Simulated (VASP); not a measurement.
# LaAl3Au (I4mm) in VASP: single point with LDA

Aim: the single point of LaAl3Au with LDA.

Everything below comes from runs of VASP 6.6.1. Logs are shortened: lines on timing, memory, paths and dates and some standing lists are left out, and cuts for length are marked.

## Step 1: The cell of the first run

The structure is tetragonal, space group I4mm (No. 107). The conventional cell has a = 4.363 Å, b = 4.363 Å, c = 10.922 Å, α = 90.00°, β = 90.00°, γ = 90.00°. La (site symmetry 4mm) has 12 Al at 3.23 to 3.59 Å and 5 Au at 3.45 to 3.92 Å within 4.3 Å. Al (site symmetry 4mm) has 1 Au at 2.50 Å and 4 Al at 2.73 Å and 4 La at 3.23 Å within 3.3 Å. Within 3.4 Å of Al (site symmetry 2mm) lie 2 Au at 2.55 Å and 6 Al at 2.73 to 3.09 Å and 2 La at 3.40 Å. Within 3.3 Å of Au (site symmetry 4mm) lie 5 Al at 2.50 to 2.55 Å.

## Step 2: Single point, LDA

INCAR

```
ALGO = Fast ; EDIFF = 1E-6
ENCUT = 520 ; GGA = CA
ISIF = 2 ; ISMEAR = 0
LASPH = True ; LCHARG = True
LELF = True ; LREAL = False
LVHAR = True ; LWAVE = False
NBANDS = 24 ; NELM = 100
PREC = Accurate ; SIGMA = 0.1
```

KPOINTS

```
k-points
0
Gamma
  10 10 10
```

POSCAR

```
LaAl3Au
1.0
   -2.1814526500      2.1814526500      5.4609697600
    2.1814526500     -2.1814526500      5.4609697600
    2.1814526500      2.1814526500     -5.4609697600
La Al Au
1 3 1
Direct
    0.9881326513      0.9881326513      0.0000000000
    0.4000153204      0.4000153204      0.0000000000
    0.2494598390      0.7494598390      0.5000000000
    0.7494598390      0.2494598390      0.5000000000
    0.6289313504      0.6289313504      0.0000000000
```

Potentials or basis: VASP PAW LDA potentials, release 64 (La, Al, Au).

Run with:

```sh
cat potpaw_LDA.64/La/POTCAR potpaw_LDA.64/Al/POTCAR potpaw_LDA.64/Au/POTCAR > POTCAR
mpirun -np 1 vasp_std > vasp.out
```

OUTCAR:

```text
EDIFF = 1E-6
   ENCUT = 520
   GGA = CA
   ISIF = 2
   ISMEAR = 0
   LASPH = True
   LREAL = False
   NELM = 100
   PREC = Accurate

 ion  position               nearest neighbor table
   1  0.988  0.988  0.000-   2 3.23   2 3.23   2 3.23   2 3.23   3 3.40   4 3.40   4 3.40   3 3.40
                             5 3.45   5 3.45   5 3.45   5 3.45
   2  0.400  0.400  0.000-   5 2.50   3 2.73   4 2.73   4 2.73   3 2.73   1 3.23   1 3.23   1 3.23
                             1 3.23
   3  0.249  0.749  0.500-   5 2.55   5 2.55   2 2.73   2 2.73   4 3.09   4 3.09   4 3.09   4 3.09
                             1 3.40   1 3.40
   4  0.749  0.249  0.500-   5 2.55   5 2.55   2 2.73   2 2.73   3 3.09   3 3.09   3 3.09   3 3.09
                             1 3.40   1 3.40
   5  0.629  0.629  0.000-   2 2.50   4 2.55   3 2.55   3 2.55   4 2.55   1 3.45   1 3.45   1 3.45
                             1 3.45

  LATTYP: Found a body centered tetragonal cell.
 ALAT       =     4.3629053000
 C/A-ratio  =     2.5033638754

  Lattice vectors:

 A1 = (  -2.1814526500,   2.1814526500,   5.4609697600)
 A2 = (   2.1814526500,  -2.1814526500,   5.4609697600)
 A3 = (   2.1814526500,   2.1814526500,  -5.4609697600)

Analysis of symmetry for initial positions (statically):
=====================================================================
 Subroutine PRICEL returns:
 Original cell was already a primitive cell.

 Routine SETGRP: Setting up the symmetry group for a
 body centered tetragonal supercell.

 Subroutine GETGRP returns: Found  8 space group operations
 (whereof  8 operations were pure point group operations)
 out of a pool of 16 trial point group operations.

The static configuration has the point symmetry C_4v.

Analysis of symmetry for dynamics (positions and initial velocities):
=====================================================================
 Subroutine PRICEL returns:
 Original cell was already a primitive cell.

 Routine SETGRP: Setting up the symmetry group for a
 body centered tetragonal supercell.

 Subroutine GETGRP returns: Found  8 space group operations
 (whereof  8 operations were pure point group operations)
 out of a pool of 16 trial point group operations.

The dynamic configuration has the point symmetry C_4v.

 Subroutine INISYM returns: Found  8 space group operations
 (whereof  8 operations are pure point group operations),
 and found     1 'primitive' translations

----------------------------------------------------------------------------------------

                                     Primitive cell

  volume of cell :     103.9492

  direct lattice vectors                    reciprocal lattice vectors
    -2.181452650  2.181452650  5.460969760     0.000000000  0.229205067  0.091558830
     2.181452650 -2.181452650  5.460969760     0.229205067  0.000000000  0.091558830
     2.181452650  2.181452650 -5.460969760     0.229205067  0.229205067  0.000000000

  length of vectors
     6.272133772  6.272133772  6.272133772     0.246815684  0.246815684  0.324144914

  position of ions in fractional coordinates (direct lattice)
     0.988132651  0.988132651  0.000000000
     0.400015320  0.400015320  0.000000000
     0.249459839  0.749459839  0.500000000
     0.749459839  0.249459839  0.500000000
     0.628931350  0.628931350  0.000000000

  ion indices of the primitive-cell ions
   primitive index   ion index
                 1           1
                 2           2
                 3           3
                 4           4
                 5           5

----------------------------------------------------------------------------------------

 KPOINTS: k-points

Automatic generation of k-mesh.
 Grid dimensions read from file:
 generate k-points for:   10   10   10

 Generating k-lattice:

  Cartesian coordinates                     Fractional coordinates (reciprocal lattice)
     0.000000000  0.022920507  0.009155883     0.100000000  0.000000000 -0.000000000
     0.022920507  0.000000000  0.009155883     0.000000000  0.100000000 -0.000000000
     0.022920507  0.022920507  0.000000000     0.000000000  0.000000000  0.100000000

  Length of vectors
     0.024681568  0.024681568  0.032414491

  Shift w.r.t. Gamma in fractional coordinates (k-lattice)
     0.000000000  0.000000000  0.000000000

 Subroutine IBZKPT returns following result:
 ===========================================

 Found    102 irreducible k-points:

 Following reciprocal coordinates:
            Coordinates               Weight
  0.000000  0.000000  0.000000      1.000000
  0.100000  0.000000 -0.000000      8.000000
  0.200000  0.000000 -0.000000      8.000000
  0.300000  0.000000 -0.000000      8.000000
  0.400000  0.000000 -0.000000      8.000000
  0.500000 -0.000000  0.000000      4.000000
[... 16 lines left out ...]
  0.300000  0.300000 -0.000000      8.000000
  0.400000  0.300000 -0.000000     16.000000
 [... further k-points ...]
   k-points           NKPTS =    102   k-points in BZ     NKDIM =    102   number of bands    NBANDS=     24
   number of dos      NEDOS =    301   number of ions     NIONS =      5
   total plane-waves  NPLWV = 110592
   dimension x,y,z NGX =    48 NGY =   48 NGZ =   48
   dimension x,y,z NGXF=    96 NGYF=   96 NGZF=   96
   ions per type =               1   3   1
   NGX,Y,Z   is equivalent  to a cutoff of  12.72, 12.72, 12.72 a.u.
   NGXF,Y,Z  is equivalent  to a cutoff of  25.45, 25.45, 25.45 a.u.
 SYSTEM =  unknown system
   PREC   = accura    normal or accurate (medium, high low for compatibility)
   ISTART =      0    job   : 0-new  1-cont  2-samecut
   ICHARG =      2    charge: 1-file 2-atom 10-const
   ISPIN  =      1    spin polarized calculation?
   LNONCOLLINEAR =      F non collinear calculations
   LSORBIT =      F    spin-orbit coupling
   LASPH  =      T    aspherical Exc in radial PAW
   ENCUT  =  520.0 eV  38.22 Ry    6.18 a.u.  11.66 11.66 11.66*2*pi/ulx,y,z
   NELM   =    100;   NELMIN=  2; NELMDL= -5     # of ELM steps
   EDIFF  = 0.1E-05   stopping-criterion for ELM
   LREAL  =      F    real-space projection
   EDIFFG = 0.1E-04   stopping-criterion for IOM
   NSW    =      0    number of steps for IOM
   IBRION =     -1    ionic relax: 0-MD 1-quasi-New 2-CG
   NFREE  =      0    steps in history (QN), initial steepest desc. (CG)
   ISIF   =      2    stress and relaxation
   ISYM   =      2    0-nonsym 1-usesym 2-fastsym
   POTIM  = 0.5000    time-step for ionic-motion
   TEBEG  =    0.0;   TEEND  =   0.0 temperature during run
   PSTRESS=    0.0 pullay stress
   NELECT =      31.0000    total number of electrons
   NUPDOWN=      -1.0000    fix difference up-down
   EMIN   =  10.00;   EMAX   =-10.00  energy-range for DOS
   EFERMI =   0.00;   METHOD = LEGACY
   ISMEAR =     0;   SIGMA  =   0.10  broadening in eV -4-tet -1-fermi 0-gaus
   EFERMI_NEDOS =   21; number of points for ismear=-14 and -15
   IALGO  =     68    algorithm
   IMIX   =      4    mixing-type and parameters
     AMIX     =   0.40;   BMIX     =  1.00
     AMIX_MAG =   1.60;   BMIX_MAG =  1.00
  volume/ion in A,a.u.               =      20.79       140.30
  Fermi-wavevector in a.u.,A,eV,Ry     =   1.093759  2.066905 16.276767  1.196309
  Thomas-Fermi vector in A             =   2.230051
   LORBIT       =      0    0 simple, 1 ext, 2 COOP (PROOUT), +10 PAW based schemes
   GGA     = CA    functional components
   LHFCALC =     F    Hartree Fock is set to
   AEXX    =    0.0000 exact exchange contribution
   IVDW    =     0    specifies the selected vdW correction
   LEPSILON=     F    determine dielectric tensor
   LRPA    =     F    only Hartree local field effects (RPA)
 non-spin polarized calculation
 RMM-DIIS sequential band-by-band and
 Gauss-broadening in eV      SIGMA  =   0.10
  energy-cutoff  :      520.00
  volume of cell :      103.95
 maximum number of plane-waves:      2823
   NGX = 23   NGY = 23   NGZ = 23

 number of electron      31.0000000 magnetization

 Free energy of the ion-electron system (eV)
  ---------------------------------------------------
  ext. energy  EPLUGINS =         0.00000000
  ---------------------------------------------------
  free energy    TOTEN  =       -25.96969248 eV

  energy without entropy =      -25.96464670  energy(sigma->0) =      -25.96716959

 E-fermi :   7.7656     XC(G=0): -10.5408

 val. band max:        7.7433955209   @ k =  -0.3000   0.5000   0.3000
 cond. band min:       7.8011571473   @ k =  -0.1000   0.3000   0.1000
 fundamental gap:      0.0577616264
 Fermi energy:         7.7655826106

 k-point     1 :       0.0000    0.0000    0.0000
  band No.  band energies     occupation
      1     -24.6529      2.00000
      2      -8.5327      2.00000
      3      -8.3332      2.00000
      4      -8.3332      2.00000
      5      -1.4584      2.00000
      6       1.6877      2.00000
[... 16 lines left out ...]
     23      10.0146      0.00000
     24      10.1848      0.00000

 k-point     2 :       0.1000    0.0000   -0.0000
  band No.  band energies     occupation
      1     -24.6518      2.00000
      2      -8.5302      2.00000
      3      -8.3606      2.00000
      4      -8.3310      2.00000
      5      -1.3529      2.00000
      6       1.6851      2.00000
[... 16 lines left out ...]
     23       9.9947      0.00000
     24      10.1778      0.00000

 k-point     3 :       0.2000    0.0000   -0.0000
  band No.  band energies     occupation
      1     -24.6488      2.00000
      2      -8.5240      2.00000
      3      -8.4304      2.00000
      4      -8.3251      2.00000
      5      -1.0517      2.00000
      6       1.5935      2.00000
[... 16 lines left out ...]
     23       9.9691      0.00000
     24      10.0019      0.00000

 k-point     4 :       0.3000    0.0000   -0.0000
  band No.  band energies     occupation
      1     -24.6450      2.00000
      2      -8.5238      2.00000
      3      -8.5060      2.00000
      4      -8.3179      2.00000
      5      -0.5985      2.00000
      6       1.3281      2.00000
[... 16 lines left out ...]
     23       9.9415      0.00000
     24       9.9707      0.00000

 k-point     5 :       0.4000    0.0000   -0.0000
  band No.  band energies     occupation
      1     -24.6420      2.00000
      2      -8.5818      2.00000
      3      -8.5066      2.00000
      4      -8.3120      2.00000
      5      -0.0611      2.00000
      6       0.9475      2.00000
[... 16 lines left out ...]
     23       9.9210      0.00000
     24       9.9966      0.00000

 k-point     6 :       0.5000   -0.0000    0.0000
  band No.  band energies     occupation
      1     -24.6408      2.00000
      2      -8.6061      2.00000
      3      -8.5041      2.00000
      4      -8.3097      2.00000
      5       0.4514      2.00000
      6       0.5031      2.00000
[... 16 lines left out ...]
     23       9.9186      0.00000
     24      10.0755      0.00000
[... 379 lines left out ...]
 k-point    21 :      -0.3000    0.2000    0.0000
  band No.  band energies     occupation
      1     -24.6411      2.00000
      2      -8.5067      2.00000
      3      -8.4930      2.00000
      4      -8.4046      2.00000
      5      -0.4148      2.00000
      6       1.4975      2.00000
[... 16 lines left out ...]
     23       9.8596      0.00000
     24      10.3913      0.00000

 k-point    22 :      -0.2000    0.2000    0.0000
  band No.  band energies     occupation
      1     -24.6448      2.00000
      2      -8.5097      2.00000
      3      -8.4277      2.00000
      4      -8.4071      2.00000
      5      -0.7893      2.00000
      6       1.6491      2.00000
[... 16 lines left out ...]
     23       9.8964      0.00000
     24      10.2857      0.00000

 k-point    23 :       0.3000    0.3000   -0.0000
  band No.  band energies     occupation
      1     -24.6375      2.00000
      2      -8.5075      2.00000
      3      -8.4842      2.00000
      4      -8.4744      2.00000
      5       0.1646      2.00000
      6       1.5356      2.00000
[... 16 lines left out ...]
     23       9.8397      0.00000
     24      10.0738      0.00000

 k-point    24 :       0.4000    0.3000   -0.0000
  band No.  band energies     occupation
      1     -24.6347      2.00000
      2      -8.5440      2.00000
      3      -8.4926      2.00000
      4      -8.4684      2.00000
      5       0.5791      2.00000
      6       1.2072      2.00000
[... 16 lines left out ...]
     23       9.8251      0.00000
     24      10.0800      0.00000

 [... further k-points ...]

------------------------ aborting loop because EDIFF is reached ----------------------------------------

  FORCE on cell =-STRESS in cart. coord.  units (eV):
  Direction    XX          YY          ZZ          XY          YZ          ZX
  --------------------------------------------------------------------------------------
  -------------------------------------------------------------------------------------
  Total       -2.1057822     -2.1057822     -2.6312557      0.0000000      0.0000000      0.0000000
  in kB      -32.4565753    -32.4565753    -40.5557372      0.0000000      0.0000000      0.0000000
  external PRESSURE =     -35.1562959 kB  Pullay stress =       0.0000000 kB

 VOLUME and BASIS-vectors are now :
 -----------------------------------------------------------------------------
  energy-cutoff  :      520.00
  volume of cell :      103.95
      direct lattice vectors                 reciprocal lattice vectors
    -2.181452650  2.181452650  5.460969760     0.000000000  0.229205067  0.091558830
     2.181452650 -2.181452650  5.460969760     0.229205067  0.000000000  0.091558830
     2.181452650  2.181452650 -5.460969760     0.229205067  0.229205067  0.000000000

 POSITION                                       TOTAL-FORCE (eV/Angst)
 -----------------------------------------------------------------------------------
      0.00000      0.00000     10.79233        -0.000000     -0.000000     -0.007232
      0.00000      0.00000      4.36894         0.000000      0.000000     -0.013721
      2.18145      0.00000      2.72459         0.000000      0.000000      0.014438
      0.00000      2.18145      2.72459        -0.000000     -0.000000      0.014438
      0.00000      0.00000      6.86915        -0.000000     -0.000000     -0.007923
 -----------------------------------------------------------------------------------
    total drift:                                0.000000      0.000000     -0.010936

  FREE ENERGIE OF THE ION-ELECTRON SYSTEM (eV)
  ---------------------------------------------------
  free  energy   TOTEN  =       -25.9696924826 eV

  energy  without entropy=      -25.9646466995  energy(sigma->0) =      -25.96716959
```

It took 43 min on 1 thread of AMD EPYC 7R43 (Zen 3), shared host; peak memory 0.44 GiB.

What came out:

| Item | Value |
| --- | --- |
| Free energy | -25.9697 eV |
| Pressure | -3.5 GPa |
| Largest force | 0.014 eV/Å |

Forces on the atoms (eV/Å):
```
La   0.000  0.000 -0.007
Al   0.000  0.000 -0.014
Al   0.000  0.000  0.014
Al   0.000  0.000  0.014
Au   0.000  0.000 -0.008
```

Levels at points of the mesh, in eV from the Fermi level:
| k point | band 11 | band 12 | band 13 | band 14 | band 15 | band 16 | band 17 | band 18 | band 19 | band 20 |
| --- | --- | --- | --- | --- | --- | --- | --- | --- | --- | --- |
| (0.00, 0.00, 0.00) | -3.67 | -3.48 | -1.42 | -1.42 | -1.32 | 1.15 | 1.15 | 1.30 | 1.73 | 1.92 |
| (0.50, 0.00, 0.00) | -5.01 | -3.17 | -2.90 | -1.01 | -0.28 | 0.62 | 0.66 | 1.51 | 1.73 | 1.88 |
| (0.50, 0.50, 0.00) | -4.50 | -3.99 | -3.93 | -2.26 | -1.72 | -1.12 | 1.49 | 1.81 | 1.81 | 2.02 |
| (0.50, 0.50, 0.50) | -5.12 | -1.27 | -1.27 | -1.18 | 0.45 | 0.80 | 1.11 | 1.11 | 1.60 | 1.75 |

Caveat: spin-orbit coupling is left out, which moves the levels of the heavy elements.
